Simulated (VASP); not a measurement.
# CdAg (P4/mmm) in VASP: single point with r2SCAN

Aim: the single point of CdAg with r2SCAN.

Everything below comes from runs of VASP 6.6.1. Logs are shortened: lines on timing, memory, paths and dates and some standing lists are left out, and cuts for length are marked.

**1. The cell of the first run**

Symmetry: P4/mmm, No. 123, tetragonal system. Conventional cell: a = 3.430 Å, b = 3.430 Å, c = 3.380 Å, α = 90.00°, β = 90.00°, γ = 90.00°. Within 3.9 Å of Cd (site symmetry 4/mmm) lie 8 Ag at 2.96 Å and 6 Cd at 3.38 to 3.43 Å. Within 3.9 Å of Ag (site symmetry 4/mmm) lie 8 Cd at 2.96 Å and 6 Ag at 3.38 to 3.43 Å.

**2. Single point, r2SCAN (strain +0.030 along x and y, +0.015 along z)**

Contents of POSCAR:

```
CdAg
1.0
    3.4299000000      0.0000000000      0.0000000000
    0.0000000000      3.4299000000      0.0000000000
    0.0000000000      0.0000000000      3.3799500000
Cd Ag
1 1
Direct
    0.5000000000      0.5000000000      0.5000000000
    0.0000000000      0.0000000000      0.0000000000
```

Contents of INCAR.step1:

```
PREC     = Accurate       # precision mode
ENCUT    = 520            # plane-wave cutoff, eV
ISMEAR   = 0              # smearing method
SIGMA    = 0.15           # smearing width, eV
LREAL    = F              # projectors in reciprocal space
LASPH    = T              # aspherical terms in the spheres
NELM     = 100            # most SCF steps
NBANDS   = 18             # bands
GGA      = PE             # functional
ALGO     = Normal         # electronic algorithm
EDIFF    = 1E-4           # SCF threshold, eV
LWAVE    = T              # write WAVECAR
LCHARG   = F              # write CHGCAR
```

Contents of INCAR.step2:

```
PREC     = Accurate       # precision mode
ENCUT    = 520            # plane-wave cutoff, eV
EDIFF    = 1E-7           # SCF threshold, eV
ISMEAR   = 0              # smearing method
SIGMA    = 0.15           # smearing width, eV
LREAL    = F              # projectors in reciprocal space
LASPH    = T              # aspherical terms in the spheres
NELM     = 100            # most SCF steps
ALGO     = Normal         # electronic algorithm
ISIF     = 2              # what is computed and relaxed
LWAVE    = F              # write WAVECAR
LCHARG   = F              # write CHGCAR
METAGGA  = R2SCAN         # meta-GGA
LMIXTAU  = T            
NBANDS   = 18             # bands
ISTART   = 1
```

Contents of KPOINTS:

```
regular mesh
0
Gamma
  14 14 14
```

Potentials or basis: VASP PAW PBE potentials, release 64 (Cd, Ag).

Launch:

```console
> cat potpaw_PBE.64/Cd/POTCAR potpaw_PBE.64/Ag/POTCAR > POTCAR
> cp INCAR.step1 INCAR
> mpirun -np 1 vasp_std > vasp.out
> cp INCAR.step2 INCAR
> mpirun -np 1 vasp_std > vasp.out
```

OUTCAR:

```text
PREC = Accurate
   ENCUT = 520
   EDIFF = 1E-7
   ISMEAR = 0
   LREAL = F
   LASPH = T
   NELM = 100
   ISIF = 2
   METAGGA = R2SCAN
   ISTART = 1

 ion  position               nearest neighbor table
   1  0.500  0.500  0.500-   2 2.96   2 2.96   2 2.96   2 2.96   2 2.96   2 2.96   2 2.96   2 2.96

   2  0.000  0.000  0.000-   1 2.96   1 2.96   1 2.96   1 2.96   1 2.96   1 2.96   1 2.96   1 2.96

  LATTYP: Found a simple tetragonal cell.
 ALAT       =     3.4299000000
 C/A-ratio  =     0.9854368932

  Lattice vectors:

 A1 = (   3.4299000000,   0.0000000000,   0.0000000000)
 A2 = (   0.0000000000,   3.4299000000,   0.0000000000)
 A3 = (   0.0000000000,   0.0000000000,   3.3799500000)

Analysis of symmetry for initial positions (statically):
=====================================================================
 Subroutine PRICEL returns:
 Original cell was already a primitive cell.

 Routine SETGRP: Setting up the symmetry group for a
 simple tetragonal supercell.

 Subroutine GETGRP returns: Found 16 space group operations
 (whereof 16 operations were pure point group operations)
 out of a pool of 16 trial point group operations.

The static configuration has the point symmetry D_4h.

Analysis of symmetry for dynamics (positions and initial velocities):
=====================================================================
 Subroutine PRICEL returns:
 Original cell was already a primitive cell.

 Routine SETGRP: Setting up the symmetry group for a
 simple tetragonal supercell.

 Subroutine GETGRP returns: Found 16 space group operations
 (whereof 16 operations were pure point group operations)
 out of a pool of 16 trial point group operations.

The dynamic configuration has the point symmetry D_4h.

 Subroutine INISYM returns: Found 16 space group operations
 (whereof 16 operations are pure point group operations),
 and found     1 'primitive' translations

----------------------------------------------------------------------------------------

                                     Primitive cell

  volume of cell :      39.7625

  direct lattice vectors                    reciprocal lattice vectors
     3.429900000  0.000000000  0.000000000     0.291553690  0.000000000  0.000000000
     0.000000000  3.429900000  0.000000000     0.000000000  0.291553690  0.000000000
     0.000000000  0.000000000  3.379950000     0.000000000  0.000000000  0.295862365

  length of vectors
     3.429900000  3.429900000  3.379950000     0.291553690  0.291553690  0.295862365

  position of ions in fractional coordinates (direct lattice)
     0.500000000  0.500000000  0.500000000
     0.000000000  0.000000000  0.000000000

  ion indices of the primitive-cell ions
   primitive index   ion index
                 1           1
                 2           2

----------------------------------------------------------------------------------------

 KPOINTS: regular mesh

Automatic generation of k-mesh.
 Grid dimensions read from file:
 generate k-points for:   14   14   14

 Generating k-lattice:

  Cartesian coordinates                     Fractional coordinates (reciprocal lattice)
     0.020825264  0.000000000  0.000000000     0.071428571  0.000000000  0.000000000
     0.000000000  0.020825264  0.000000000     0.000000000  0.071428571  0.000000000
     0.000000000  0.000000000  0.021133026     0.000000000  0.000000000  0.071428571

  Length of vectors
     0.020825264  0.020825264  0.021133026

  Shift w.r.t. Gamma in fractional coordinates (k-lattice)
     0.000000000  0.000000000  0.000000000

 Subroutine IBZKPT returns following result:
 ===========================================

 Found    288 irreducible k-points:

 Following reciprocal coordinates:
            Coordinates               Weight
  0.000000  0.000000  0.000000      1.000000
  0.071429  0.000000  0.000000      4.000000
  0.142857  0.000000  0.000000      4.000000
  0.214286  0.000000  0.000000      4.000000
  0.285714  0.000000  0.000000      4.000000
  0.357143  0.000000  0.000000      4.000000
[... 16 lines left out ...]
  0.285714  0.214286  0.000000      8.000000
  0.357143  0.214286  0.000000      8.000000
 [... further k-points ...]
   k-points           NKPTS =    288   k-points in BZ     NKDIM =    288   number of bands    NBANDS=     18
   number of dos      NEDOS =    301   number of ions     NIONS =      2
   total plane-waves  NPLWV =  21952
   dimension x,y,z NGX =    28 NGY =   28 NGZ =   28
   dimension x,y,z NGXF=    56 NGYF=   56 NGZF=   56
   ions per type =               1   1
   NGX,Y,Z   is equivalent  to a cutoff of  13.57, 13.57, 13.77 a.u.
   NGXF,Y,Z  is equivalent  to a cutoff of  27.14, 27.14, 27.54 a.u.
 SYSTEM =  unknown system
   PREC   = accura    normal or accurate (medium, high low for compatibility)
   ISTART =      1    job   : 0-new  1-cont  2-samecut
   ICHARG =      0    charge: 1-file 2-atom 10-const
   ISPIN  =      1    spin polarized calculation?
   LNONCOLLINEAR =      F non collinear calculations
   LSORBIT =      F    spin-orbit coupling
   LASPH  =      T    aspherical Exc in radial PAW
   ENCUT  =  520.0 eV  38.22 Ry    6.18 a.u.   6.38  6.38  6.28*2*pi/ulx,y,z
   NELM   =    100;   NELMIN=  2; NELMDL=  0     # of ELM steps
   EDIFF  = 0.1E-06   stopping-criterion for ELM
   LREAL  =      F    real-space projection
   EDIFFG = 0.1E-05   stopping-criterion for IOM
   NSW    =      0    number of steps for IOM
   IBRION =     -1    ionic relax: 0-MD 1-quasi-New 2-CG
   NFREE  =      0    steps in history (QN), initial steepest desc. (CG)
   ISIF   =      2    stress and relaxation
   ISYM   =      2    0-nonsym 1-usesym 2-fastsym
   POTIM  = 0.5000    time-step for ionic-motion
   TEBEG  =    0.0;   TEEND  =   0.0 temperature during run
   PSTRESS=    0.0 pullay stress
   NELECT =      23.0000    total number of electrons
   NUPDOWN=      -1.0000    fix difference up-down
   EMIN   =  10.00;   EMAX   =-10.00  energy-range for DOS
   EFERMI =   0.00;   METHOD = LEGACY
   ISMEAR =     0;   SIGMA  =   0.15  broadening in eV -4-tet -1-fermi 0-gaus
   EFERMI_NEDOS =   21; number of points for ismear=-14 and -15
   IALGO  =     38    algorithm
   IMIX   =      4    mixing-type and parameters
     AMIX     =   0.40;   BMIX     =  1.00
     AMIX_MAG =   1.60;   BMIX_MAG =  1.00
  volume/ion in A,a.u.               =      19.88       134.17
  Fermi-wavevector in a.u.,A,eV,Ry     =   1.364038  2.577658 25.314985  1.860599
  Thomas-Fermi vector in A             =   2.490388
   LORBIT       =      0    0 simple, 1 ext, 2 COOP (PROOUT), +10 PAW based schemes
   METAGGA = R2SCAN    functional components
   LHFCALC =     F    Hartree Fock is set to
   AEXX    =    0.0000 exact exchange contribution
   IVDW    =     0    specifies the selected vdW correction
   LEPSILON=     F    determine dielectric tensor
   LRPA    =     F    only Hartree local field effects (RPA)
 non-spin polarized calculation
 Gauss-broadening in eV      SIGMA  =   0.15
  energy-cutoff  :      520.00
  volume of cell :       39.76
 maximum number of plane-waves:      1088
 NGX is ok and might be reduce to    28
   NGX = 13   NGY = 13   NGZ = 13

 number of electron      23.0000000 magnetization

 Free energy of the ion-electron system (eV)
  ---------------------------------------------------
  ext. energy  EPLUGINS =         0.00000000
  ---------------------------------------------------
  free energy    TOTEN  =       -41.54878063 eV

  energy without entropy =      -41.54273960  energy(sigma->0) =      -41.54576011

 E-fermi :   5.1138     XC(G=0): -12.1985

 val. band max:        5.1039737166   @ k =   0.2857   0.0714   0.3571
 cond. band min:       5.1208897057   @ k =   0.4286   0.2143   0.3571
 fundamental gap:      0.0169159891
 Fermi energy:         5.1138069401

 k-point     1 :       0.0000    0.0000    0.0000
  band No.  band energies     occupation
      1      -4.6071      2.00000
      2      -4.5914      2.00000
      3      -4.0135      2.00000
      4      -3.9929      2.00000
      5      -3.9929      2.00000
      6      -3.4636      2.00000
[... 10 lines left out ...]
     17      15.7579      0.00000
     18      22.2978      0.00000

 k-point     2 :       0.0714    0.0000    0.0000
  band No.  band energies     occupation
      1      -4.5972      2.00000
      2      -4.5706      2.00000
      3      -4.0191      2.00000
      4      -3.9986      2.00000
      5      -3.9886      2.00000
      6      -3.3867      2.00000
[... 10 lines left out ...]
     17      16.0373      0.00000
     18      21.9190      0.00000

 k-point     3 :       0.1429    0.0000    0.0000
  band No.  band energies     occupation
      1      -4.5735      2.00000
      2      -4.5094      2.00000
      3      -4.0348      2.00000
      4      -4.0143      2.00000
      5      -3.9762      2.00000
      6      -3.1558      2.00000
[... 10 lines left out ...]
     17      17.5410      0.00000
     18      21.1008      0.00000

 k-point     4 :       0.2143    0.0000    0.0000
  band No.  band energies     occupation
      1      -4.5400      2.00000
      2      -4.4223      2.00000
      3      -4.0573      2.00000
      4      -4.0370      2.00000
      5      -3.9583      2.00000
      6      -2.7741      2.00000
[... 10 lines left out ...]
     17      19.5663      0.00000
     18      20.2041      0.00000

 k-point     5 :       0.2857    0.0000    0.0000
  band No.  band energies     occupation
      1      -4.5023      2.00000
      2      -4.3280      2.00000
      3      -4.0821      2.00000
      4      -4.0620      2.00000
      5      -3.9382      2.00000
      6      -2.2562      2.00000
[... 10 lines left out ...]
     17      19.3568      0.00000
     18      19.4073      0.00000

 k-point     6 :       0.3571    0.0000    0.0000
  band No.  band energies     occupation
      1      -4.4677      2.00000
      2      -4.2445      2.00000
      3      -4.1044      2.00000
      4      -4.0844      2.00000
      5      -3.9198      2.00000
      6      -1.6456      2.00000
[... 307 lines left out ...]
 k-point    21 :       0.5000    0.1429    0.0000
  band No.  band energies     occupation
      1      -4.4038      2.00000
      2      -4.2369      2.00000
      3      -4.1294      2.00000
      4      -4.0978      2.00000
      5      -3.9695      2.00000
      6      -0.5456      2.00000
[... 10 lines left out ...]
     17      16.7514      0.00000
     18      17.6325      0.00000

 k-point    22 :       0.2143    0.2143    0.0000
  band No.  band energies     occupation
      1      -4.4629      2.00000
      2      -4.2709      2.00000
      3      -4.1903      2.00000
      4      -4.0835      2.00000
      5      -3.9881      2.00000
      6      -2.0822      2.00000
[... 10 lines left out ...]
     17      19.6393      0.00000
     18      20.1099      0.00000

 k-point    23 :       0.2857    0.2143    0.0000
  band No.  band energies     occupation
      1      -4.4343      2.00000
      2      -4.2512      2.00000
      3      -4.1735      2.00000
      4      -4.1097      2.00000
      5      -4.0058      2.00000
      6      -1.6149      2.00000
[... 10 lines left out ...]
     17      19.3548      0.00000
     18      20.0460      0.00000

 k-point    24 :       0.3571    0.2143    0.0000
  band No.  band energies     occupation
      1      -4.4110      2.00000
      2      -4.3008      2.00000
      3      -4.1331      2.00000
      4      -4.0866      2.00000
      5      -4.0222      2.00000
      6      -1.1336      2.00000
[... 10 lines left out ...]
     17      18.5983      0.00000
     18      18.7466      0.00000

 [... further k-points ...]

------------------------ aborting loop because EDIFF is reached ----------------------------------------

  FORCE on cell =-STRESS in cart. coord.  units (eV):
  Direction    XX          YY          ZZ          XY          YZ          ZX
  --------------------------------------------------------------------------------------
  -------------------------------------------------------------------------------------
  Total       -1.0479290     -1.0479290     -1.0197071      0.0000000     -0.0000000      0.0000000
  in kB      -42.2249602    -42.2249602    -41.0877966      0.0000000     -0.0000000      0.0000000
  external PRESSURE =     -41.8459057 kB  Pullay stress =       0.0000000 kB

 VOLUME and BASIS-vectors are now :
 -----------------------------------------------------------------------------
  energy-cutoff  :      520.00
  volume of cell :       39.76
      direct lattice vectors                 reciprocal lattice vectors
     3.429900000  0.000000000  0.000000000     0.291553690  0.000000000  0.000000000
     0.000000000  3.429900000  0.000000000     0.000000000  0.291553690  0.000000000
     0.000000000  0.000000000  3.379950000     0.000000000  0.000000000  0.295862365

 POSITION                                       TOTAL-FORCE (eV/Angst)
 -----------------------------------------------------------------------------------
      1.71495      1.71495      1.68998         0.000000      0.000000      0.000000
      0.00000      0.00000      0.00000         0.000000      0.000000      0.000000
 -----------------------------------------------------------------------------------
    total drift:                                0.000000      0.000000      0.000000

  FREE ENERGIE OF THE ION-ELECTRON SYSTEM (eV)
  ---------------------------------------------------
  free  energy   TOTEN  =       -41.5487806278 eV

  energy  without entropy=      -41.5427395960  energy(sigma->0) =      -41.54576011
```

Wall time 12 min (1 thread of Intel Xeon 8259CL, shared host); peak memory 0.34 GiB.

What came out:

| Quantity | Value |
| --- | --- |
| Free energy | -41.5488 eV |
| Pressure | -4.2 GPa |
| Band gap on the k mesh | zero (an odd number of electrons rules out a gap without spin polarisation) |

Levels at points of the mesh, in eV from the Fermi level:
| k point | band 10 | band 11 | band 12 | band 13 | band 14 | band 15 |
| --- | --- | --- | --- | --- | --- | --- |
| (0.00, 0.00, 0.00) | -4.52 | -4.52 | 5.01 | 5.01 | 5.42 | 9.15 |
| (0.50, 0.00, 0.00) | -4.72 | -4.64 | -3.03 | 10.01 | 10.38 | 10.43 |
| (0.50, 0.50, 0.00) | -4.31 | -1.34 | -1.34 | 1.02 | 1.57 | 11.48 |
| (0.00, 0.00, 0.50) | -4.66 | -4.57 | -2.90 | 10.14 | 10.14 | 10.55 |
| (0.50, 0.00, 0.50) | -4.28 | -1.28 | -1.25 | 1.16 | 1.72 | 11.17 |
| (0.50, 0.50, 0.50) | -4.25 | 2.30 | 4.06 | 4.07 | 4.13 | 4.13 |

Caveat: the cell differs from its parent crystal (strain +0.030 along x and y, +0.015 along z); the cell stands under tension; the PAW data sets were made with another functional, which shifts forces and pressure a little.
